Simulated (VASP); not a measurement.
# LuPd (Pm-3m) in VASP: notebook

Runs on LuPd. Level: LDA. Tasks: single point.

Everything below comes from runs of VASP 6.6.1. Logs are shortened: lines on timing, memory, paths and dates and some standing lists are left out, and cuts for length are marked.

## 1. The cell of the first run

It takes space group Pm-3m (No. 221, cubic). Conventional cell: a = 3.415 Å, b = 3.415 Å, c = 3.415 Å, α = 90.00°, β = 90.00°, γ = 90.00°. Lu (site symmetry m-3m) has 8 Pd at 2.96 Å and 6 Lu at 3.42 Å within 3.9 Å. Within 3.9 Å of Pd (site symmetry m-3m) lie 8 Lu at 2.96 Å and 6 Pd at 3.42 Å.

## 2. Single point, LDA, collinear spin, zero start

The input, INCAR:

```
PREC     = Accurate       # precision mode
ENCUT    = 520            # plane-wave cutoff, eV
EDIFF    = 1E-6           # SCF threshold, eV
ISMEAR   = -1             # smearing method
SIGMA    = 0.03           # smearing width, eV
LREAL    = False          # projectors in reciprocal space
LASPH    = True           # aspherical terms in the spheres
NELM     = 150            # most SCF steps
ALGO     = Normal         # electronic algorithm
ISIF     = 2              # what is computed and relaxed
LWAVE    = False          # write WAVECAR
LCHARG   = False          # write CHGCAR
ISPIN    = 2              # spin polarisation
MAGMOM   = 0 0            # initial moments
LORBIT   = 11             # projections on sites
NUPDOWN  = 0.0            # fixed moment
LMAXMIX  = 4              # l up to which the mixer works
GGA      = CA             # functional
NBANDS   = 28             # bands
```

The input, KPOINTS:

```
regular mesh
0
Gamma
  10 10 10
```

The input, POSCAR:

```
LuPd
1.0
    3.4150000000      0.0000000000      0.0000000000
    0.0000000000      3.4150000000      0.0000000000
    0.0000000000      0.0000000000      3.4150000000
Lu Pd
1 1
Direct
    0.0000000000      0.0000000000      0.0000000000
    0.5000000000      0.5000000000      0.5000000000
```

Potentials or basis: VASP PAW PBE potentials, release 64 (Lu, Pd).

Started as:

```
$ cat potpaw_PBE.64/Lu/POTCAR potpaw_PBE.64/Pd/POTCAR > POTCAR
$ mpirun -np 1 vasp_std > vasp.out
```

OUTCAR:

```text
PREC = Accurate
   ENCUT = 520
   EDIFF = 1E-6
   ISMEAR = -1
   LREAL = False
   LASPH = True
   NELM = 150
   ISIF = 2
   ISPIN = 2
   LORBIT = 11
   NUPDOWN = 0.0
   GGA = CA

 ion  position               nearest neighbor table
   1  0.000  0.000  0.000-   2 2.96   2 2.96   2 2.96   2 2.96   2 2.96   2 2.96   2 2.96   2 2.96

   2  0.500  0.500  0.500-   1 2.96   1 2.96   1 2.96   1 2.96   1 2.96   1 2.96   1 2.96   1 2.96

  LATTYP: Found a simple cubic cell.
 ALAT       =     3.4150000000

  Lattice vectors:

 A1 = (   3.4150000000,   0.0000000000,   0.0000000000)
 A2 = (   0.0000000000,   3.4150000000,   0.0000000000)
 A3 = (   0.0000000000,   0.0000000000,   3.4150000000)

Analysis of symmetry for initial positions (statically):
=====================================================================
 Subroutine PRICEL returns:
 Original cell was already a primitive cell.

 Routine SETGRP: Setting up the symmetry group for a
 simple cubic supercell.

 Subroutine GETGRP returns: Found 48 space group operations
 (whereof 48 operations were pure point group operations)
 out of a pool of 48 trial point group operations.

The static configuration has the point symmetry O_h .

Analysis of symmetry for dynamics (positions and initial velocities):
=====================================================================
 Subroutine PRICEL returns:
 Original cell was already a primitive cell.

 Routine SETGRP: Setting up the symmetry group for a
 simple cubic supercell.

 Subroutine GETGRP returns: Found 48 space group operations
 (whereof 48 operations were pure point group operations)
 out of a pool of 48 trial point group operations.

The dynamic configuration has the point symmetry O_h .

Analysis of structural, dynamic, and magnetic symmetry:
=====================================================================
 Subroutine PRICEL returns:
 Original cell was already a primitive cell.

 Routine SETGRP: Setting up the symmetry group for a
 simple cubic supercell.

 Subroutine GETGRP returns: Found 48 space group operations
 (whereof 48 operations were pure point group operations)
 out of a pool of 48 trial point group operations.

The overall configuration has the point symmetry O_h .

 Subroutine INISYM returns: Found 48 space group operations
 (whereof 48 operations are pure point group operations),
 and found     1 'primitive' translations

[... 118 lines left out ...]
   LORBIT       =     11    0 simple, 1 ext, 2 COOP (PROOUT), +10 PAW based schemes
   GGA     = CA    functional components
   LHFCALC =     F    Hartree Fock is set to
   AEXX    =    0.0000 exact exchange contribution
   IVDW    =     0    specifies the selected vdW correction
   LEPSILON=     F    determine dielectric tensor
   LRPA    =     F    only Hartree local field effects (RPA)
 spin polarized calculation
  energy-cutoff  :      520.00
  volume of cell :       39.83
 maximum number of plane-waves:      1108
 NGX is ok and might be reduce to    28
   NGX = 13   NGY = 13   NGZ = 13

 number of electron      35.0000009 magnetization      -0.0000000

 number of electron      35.0000009 magnetization       0.0000000

 Free energy of the ion-electron system (eV)
  ---------------------------------------------------
  ext. energy  EPLUGINS =         0.00000000
  ---------------------------------------------------
  free energy    TOTEN  =       -13.49378422 eV

  energy without entropy =      -13.48755699  energy(sigma->0) =      -13.49067060

 E-fermi :   5.5342     XC(G=0): -12.4196

 val. band max:        5.5071384475   @ k =   0.4000   0.3000   0.0000
 cond. band min:       5.5458852976   @ k =   0.5000   0.5000   0.2000
 fundamental gap:      0.0387468501
 Fermi energy:         5.5341916987

 spin component 1

 k-point     1 :       0.0000    0.0000    0.0000
  band No.  band energies     occupation
      1     -50.4592      1.00000
      2     -21.2023      1.00000
      3     -21.2023      1.00000
      4     -21.2023      1.00000
      5      -1.5914      1.00000
      6       0.4861      1.00000
[... 733 lines left out ...]
     27      20.3346      0.00000
     28      21.4901      0.00000

 [... further k-points ...]

 spin component 2

 k-point     1 :       0.0000    0.0000    0.0000
  band No.  band energies     occupation
      1     -50.4592      1.00000
      2     -21.2023      1.00000
      3     -21.2023      1.00000
      4     -21.2023      1.00000
      5      -1.5914      1.00000
      6       0.4861      1.00000
[... 733 lines left out ...]
     27      20.3346      0.00000
     28      21.4901      0.00000

 [... further k-points ...]

------------------------ aborting loop because EDIFF is reached ----------------------------------------

  FORCE on cell =-STRESS in cart. coord.  units (eV):
  Direction    XX          YY          ZZ          XY          YZ          ZX
  --------------------------------------------------------------------------------------
  -------------------------------------------------------------------------------------
  Total       -1.4178771     -1.4178771     -1.4178771     -0.0000000      0.0000000     -0.0000000
  in kB      -57.0396742    -57.0396742    -57.0396742     -0.0000000      0.0000000     -0.0000000
  external PRESSURE =     -57.0396742 kB  Pullay stress =       0.0000000 kB

 VOLUME and BASIS-vectors are now :
 -----------------------------------------------------------------------------
  energy-cutoff  :      520.00
  volume of cell :       39.83
      direct lattice vectors                 reciprocal lattice vectors
     3.415000000  0.000000000  0.000000000     0.292825769  0.000000000  0.000000000
     0.000000000  3.415000000  0.000000000     0.000000000  0.292825769  0.000000000
     0.000000000  0.000000000  3.415000000     0.000000000  0.000000000  0.292825769

 POSITION                                       TOTAL-FORCE (eV/Angst)
 -----------------------------------------------------------------------------------
      0.00000      0.00000      0.00000         0.000000      0.000000      0.000000
      1.70750      1.70750      1.70750         0.000000      0.000000      0.000000
 -----------------------------------------------------------------------------------
    total drift:                               -0.000000      0.000000      0.000000

  FREE ENERGIE OF THE ION-ELECTRON SYSTEM (eV)
  ---------------------------------------------------
  free  energy   TOTEN  =       -13.4937842178 eV

  energy  without entropy=      -13.4875569851  energy(sigma->0) =      -13.49067060

 total charge

# of ion       s       p       d       f       tot
--------------------------------------------------
    1        2.325   6.088   0.817  13.998  23.228
    2        0.592   0.375   8.520   0.000   9.488
--------------------------------------------------
tot          2.917   6.463   9.337  13.998  32.715

 magnetization (x)

# of ion       s       p       d       f       tot
--------------------------------------------------
    1        0.000  -0.000  -0.000   0.000   0.000
    2       -0.000   0.000  -0.000   0.000  -0.000
--------------------------------------------------
tot          0.000  -0.000  -0.000   0.000  -0.000
```

Run time: 1.9 min. Hardware: 1 thread of Intel Xeon Platinum 8488C (Sapphire Rapids), shared host; peak memory 0.23 GiB.

Results:

| Property | Result |
| --- | --- |
| Free energy | -13.4938 eV |
| Pressure | -5.7 GPa |
| Net moment | 0.00 μB per cell |
| Valence electrons inside the program's atomic spheres | Lu 23.23; Pd 9.49 |

Caveat: the cell stands under tension; the PAW data sets were made with another functional, which shifts forces and pressure a little; spin-orbit coupling is left out, which moves the levels of the heavy elements; the total moment is fixed, so each spin has its own Fermi level.

## 3. Single point, LDA, collinear spin

The input, INCAR:

```
  PREC = Accurate
  ENCUT = 520
  EDIFF = 1E-6
  ISMEAR = -1
  SIGMA = 0.03
  LREAL = False
  LASPH = True
  NELM = 150
  ALGO = Normal
  ISIF = 2
  LWAVE = False
  LCHARG = False
  ISPIN = 2
  MAGMOM = 0 0.2
  LORBIT = 11
  NUPDOWN = 0.2
  LMAXMIX = 4
  GGA = CA
  NBANDS = 28
```

KPOINTS is that of step 2.

POSCAR is that of step 2.

Potentials or basis: VASP PAW PBE potentials, release 64 (Lu, Pd).

Started as:

```
$ cat potpaw_PBE.64/Lu/POTCAR potpaw_PBE.64/Pd/POTCAR > POTCAR
$ mpirun -np 1 vasp_std > vasp.out
```

Wall time 1.7 min (1 thread of Intel Xeon Platinum 8488C (Sapphire Rapids), shared host); peak memory 0.23 GiB.

It converged, with:

* Free energy: -13.4870 eV
* Pressure: -5.7 GPa
* Net moment: 0.20 μB per cell
* Site moments: Lu +0.07; Pd +0.08 μB
* Valence electrons inside the program's atomic spheres: Lu 23.23; Pd 9.49

Caveat: the cell stands under tension; the PAW data sets were made with another functional, which shifts forces and pressure a little; spin-orbit coupling is left out, which moves the levels of the heavy elements; the total moment is fixed, so each spin has its own Fermi level and the state may be an excited one.
